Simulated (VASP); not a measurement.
# CuAgOF with PBE: from relaxation to properties, part 7 of 7

Aim: relax CuAgOF, then compute properties on the relaxed cell. The cell is invented: it takes the structure of a Materials Project entry for LiCuOF (space group 123 there), with some of its atoms replaced by other elements, volume scaled by an estimate. It may not be a known or stable phase.

VASP 6.6.1; PBE, no spin polarisation; plane waves and PAW (Ag, Cu, F, O); invented cell.

Still holding for the runs below: This run has no spin polarisation, although Cu can carry a moment. Its electron count is odd, so without a moment it is a metal by construction. Spin-orbit coupling is off here; it would split degenerate levels. Oxides and halides of Cu are often magnetic insulators, and a metal at this level, without U or exact exchange, may be an artefact.

So far. Step 8 (Zone-centre phonons (PBE)): The three acoustic modes lie within 1.9 cm⁻¹ of zero, but 3 optical modes are imaginary, so the cell is a saddle point and not a minimum. By the characters of their eigenvectors the optical modes sort into (cm⁻¹) infrared active: Eu 44i, A2u 41i, Eu 130, A2u 177, Eu 343, A2u 349. The relaxed cell has a = 3.253, c = 4.677 Å (conventional setting).

## 10. Optical spectrum (PBE)

LOPTICS sums transitions from filled to empty bands. The mesh is finer than in the run before. NBANDS is raised for it.

INCAR reads:

```
SYSTEM = CuAgOF
PREC = Accurate
ENCUT = 520
EDIFF = 1E-06
NELM = 100
ISMEAR = 0
SIGMA = 0.05
LREAL = .FALSE.
ALGO = Normal
GGA = PE
NBANDS = 49
LORBIT = 11
LWAVE = .FALSE.
LCHARG = .FALSE.
KPAR = 2
LOPTICS = .TRUE.
NEDOS = 1500
CSHIFT = 0.1
```

POSCAR reads:

```
CuAgOF
1.0
    3.2526161501      0.0000000000      0.0000000000
    0.0000000000      3.2526161501      0.0000000000
    0.0000000000      0.0000000000      4.6770524075
Ag Cu F O
1 1 1 1
Direct
    0.5000000000      0.5000000000      0.5000000000
    0.0000000000      0.0000000000      0.0000000000
    0.0000000000      0.0000000000      0.5000000000
    0.5000000000      0.5000000000      0.0000000000
```

KPOINTS reads:

```
Automatic mesh
0
Gamma
10 10 7
0 0 0
```

The projector-augmented-wave data sets are Ag, Cu, F and O (PBE family, release 64).

Launch:

```
mpirun -np 2 vasp_std
```

The program printed:

```text
[... set-up lines as in an earlier step ...]
 entering main loop
       N       E                     dE             d eps       ncg     rms          rms(c)
DAV:   1     0.276950260651E+03    0.27695E+03   -0.15123E+04 10067   0.904E+02
DAV:   2     0.615891757957E+01   -0.27079E+03   -0.23883E+03  8868   0.253E+02
DAV:   3    -0.183331706389E+02   -0.24492E+02   -0.23168E+02  9309   0.678E+01
DAV:   4    -0.188229606103E+02   -0.48979E+00   -0.48775E+00  9804   0.951E+00
DAV:   5    -0.188301397704E+02   -0.71792E-02   -0.71776E-02 10232   0.113E+00    0.161E+01
DAV:   6    -0.208164858846E+02   -0.19863E+01   -0.10635E+01 11564   0.532E+01    0.145E+01
DAV:   7    -0.152942858763E+02    0.55222E+01   -0.33933E+00 11446   0.466E+01    0.696E+00
DAV:   8    -0.152159402252E+02    0.78346E-01   -0.13686E+00 12125   0.235E+01    0.677E+00
DAV:   9    -0.158474093462E+02   -0.63147E+00   -0.36300E+00 11158   0.228E+01    0.682E+00
DAV:  10    -0.151398355202E+02    0.70757E+00   -0.12727E+00 10806   0.290E+01    0.303E+00
DAV:  11    -0.150618688154E+02    0.77967E-01   -0.46251E-01 12033   0.670E+00    0.174E+00
DAV:  12    -0.150412211334E+02    0.20648E-01   -0.20365E-02 12582   0.115E+00    0.134E+00
DAV:  13    -0.150410268063E+02    0.19433E-03   -0.19272E-03  9638   0.174E-01    0.133E+00
DAV:  14    -0.150393745849E+02    0.16522E-02   -0.43720E-05 13211   0.127E-01    0.127E+00
DAV:  15    -0.150464277667E+02   -0.70532E-02   -0.44434E-04 11788   0.517E-01    0.148E+00
DAV:  16    -0.150301930686E+02    0.16235E-01   -0.29832E-02 11728   0.332E+00    0.693E-01
DAV:  17    -0.150293862023E+02    0.80687E-03   -0.20089E-03 12686   0.427E-01    0.661E-01
DAV:  18    -0.150261867252E+02    0.31995E-02   -0.19095E-03 12212   0.512E-01    0.338E-01
DAV:  19    -0.150258468792E+02    0.33985E-03   -0.27106E-04 11271   0.110E-01    0.259E-01
DAV:  20    -0.150256036679E+02    0.24321E-03   -0.77830E-05 12311   0.957E-02    0.204E-01
DAV:  21    -0.150254131852E+02    0.19048E-03   -0.60957E-05 12661   0.100E-01    0.149E-01
DAV:  22    -0.150253225497E+02    0.90635E-04   -0.31289E-05 12663   0.478E-02    0.107E-01
DAV:  23    -0.150252819749E+02    0.40575E-04   -0.10409E-05 12397   0.263E-02    0.800E-02
DAV:  24    -0.150252415196E+02    0.40455E-04   -0.23256E-05 11864   0.359E-02    0.378E-02
DAV:  25    -0.150252308517E+02    0.10668E-04   -0.12090E-05 12387   0.238E-02    0.933E-03
DAV:  26    -0.150252300000E+02    0.85162E-06   -0.84809E-07  7088   0.696E-03
   1 F= -.15025230E+02 E0= -.15023218E+02  d E =-.402369E-02
 optical routines
 imaginary and real dielectric function
 recalculating local potential from charge density
 direction            1
 direction            2
 direction            3
```

It took 1.9 min on 2 MPI ranks of Intel Xeon Platinum 8259CL at 2.50GHz (Skylake/Cascade Lake), shared host; peak memory 0.94 GiB.

Parts of OUTCAR (step 10):

```text
   k-points           NKPTS =     84   k-points in BZ     NKDIM =     84   number of bands    NBANDS=     49

   NELECT =      35.0000    total number of electrons

 E-fermi :   4.5528

 k-point     1 :       0.0000    0.0000    0.0000
  band No.  band energies     occupation
    ...
     15       3.2745      2.00000
     16       3.4232      2.00000
     17       3.5335      2.00000
     18       3.5335      2.00000
     19       4.3601      2.00000
     20       9.5655      0.00000
     21      12.4137      0.00000
     22      16.8043      0.00000
     23      18.1848      0.00000
     24      18.1848      0.00000
    ...

  Total        0.0962207      0.0962207     -0.0763377      0.0000000      0.0000000      0.0000000
  in kB        3.1155958      3.1155958     -2.4717904      0.0000000      0.0000000      0.0000000
  external PRESSURE =       1.2531337 kB  Pullay stress =       0.0000000 kB

  FREE ENERGIE OF THE ION-ELECTRON SYSTEM (eV)
  ---------------------------------------------------
  free  energy   TOTEN  =       -15.0252300000 eV

  energy  without entropy=      -15.0212063078  energy(sigma->0) =      -15.02321815

 plasma frequency squared (from intraband transitions) (eV^2)
  --------------------------------------------------------------------------------------
       9.392       0.000      -0.000
       0.000       9.392       0.000
      -0.000       0.000      37.597

[... 8 parts as in an earlier step ...]

[... 9 further parts left out ...]
```

These are independent-particle spectra without excitons or local fields, and fine structure depends on the mesh and on CSHIFT. The intraband (Drude) part is not in this spectrum.

This step gave:

```yaml
scf_cycles: 26
bands: 49
irreducible_k_points: 84
fermi_energy: 4.553 eV
pressure: 0.1253 GPa
```

The imaginary dielectric function has structure finer than the step of the table below, so its rows give means over 1 eV, whole bins alone (the curve runs from 0 to 25.0 eV). Peaks (eV: height): xx 0.1: 40.2; zz 0.1: 14.4, 1.1: 3.84, 2.6: 4.28, 3.2: 4.26.

Imaginary dielectric function against photon energy; means over each step:

```
photon energy (eV)     xx     zz
                 1   5.97   2.57
                 2   3.29   2.36
                 3   3.01   3.41
                 4   2.02   2.49
                 5   2.15   2.53
                 6   2.43   2.31
                 7   2.16   2.41
                 8   2.00   2.26
                 9   2.43   2.61
                10   2.63   2.75
                11   2.20   2.45
                12   2.25   2.38
                13   2.01   1.84
                14   2.15   2.14
                15   2.09   1.63
                16   1.61   1.50
                17   1.04   1.16
                18  0.746  0.898
                19  0.674  0.762
                20  0.711  0.659
                21  0.653  0.635
                22  0.605  0.540
                23  0.648  0.529
                24  0.657  0.554
```

The real dielectric function by photon energy:

| photon energy (eV) | xx | zz |
| --- | --- | --- |
| 0 | 74.2 | 29.0 |
| 1 | 2.90 | 6.68 |
| 2 | 3.03 | 5.82 |
| 3 | 3.15 | 4.69 |
| 4 | 2.51 | 3.23 |
| 5 | 3.18 | 2.83 |
| 6 | 2.33 | 2.48 |
| 7 | 2.35 | 2.43 |
| 8 | 2.36 | 2.37 |
| 9 | 2.36 | 2.48 |
| 10 | 1.74 | 1.39 |
| 11 | 1.15 | 1.17 |
| 12 | 1.30 | 1.23 |
| 13 | 1.32 | 1.05 |
| 14 | 0.994 | 0.637 |
| 15 | 0.445 | 0.526 |
| 16 | 0.117 | 0.599 |
| 17 | 0.179 | 0.302 |
| 18 | 0.391 | 0.462 |
| 19 | 0.588 | 0.355 |
| 20 | 0.661 | 0.738 |
| 21 | 0.656 | 0.650 |
| 22 | 0.830 | 0.823 |
| 23 | 0.861 | 0.886 |
| 24 | 1.04 | 0.979 |

## 11. Results

| Item | Value |
| --- | --- |
| relaxed volume | 12.37 Å³/atom |
| relaxed conventional cell a, b, c | 3.253, 3.253, 4.677 Å |
| space group after relaxing, within 0.02 Å | P4/mmm (No. 123) |
| band gap | none, a metal |
| DOS at the Fermi level | 3.21 states/eV/cell |
| shallowest level of the frozen cores | Ag1 4p, 53.8 eV deep |
| highest zone-centre mode | 349 cm⁻¹ |
| imaginary zone-centre modes | 3, down to 44i cm⁻¹ |
| largest field gradient Vzz | -87.03 V/Å² on Cu2 |

What this shows: With PBE, CuAgOF relaxes to 12.37 Å³/atom in space group P4/mmm (held by the symmetry of the run) and comes out as a metal. Bands along the symmetry lines (PBE): Of the bands kept, 3 cross the Fermi level on this path. Zone-centre phonons (PBE): The highest mode in this list at Γ, 349.5 cm⁻¹, is mostly motion of O (91 % of the kinetic energy). 3 modes are imaginary, down to 44.4i cm⁻¹: the energy falls along them. Spin-orbit coupling is left out; it would split some degenerate bands. The k-sampling is coarse for a metal, so the Fermi level, pressures and the shape of the cell carry errors. A metal found without U or exact exchange in such a compound may be an artefact of the functional and of the small cell. Magnetism was not tested. With an odd electron count and no spin the cell is a metal by construction. On so coarse a mesh, imaginary modes of a metal may be numerical noise or a true instability. No search among competing phases was made. All values are for a static lattice at zero temperature.

[Lines on the potential files, build, host, timing and source positions are cut from VASP's logs without a mark.]

[Logs are printed without paths, hosts, clocks, repeated set-up lines and the standing remarks that a program may print on its own settings, such as how far it seeks lower states.]

[Hosts, paths, dates, database ids (printed as entryN), source tags and the programs' standing remarks are cut or masked in the printed files.]

[A measured line is paired with the nearest computed mode of its activity, which favours agreement.]

[In band tables of VASP the shares of atoms and orbitals are scaled to a sum of 1 inside the atoms' spheres.]
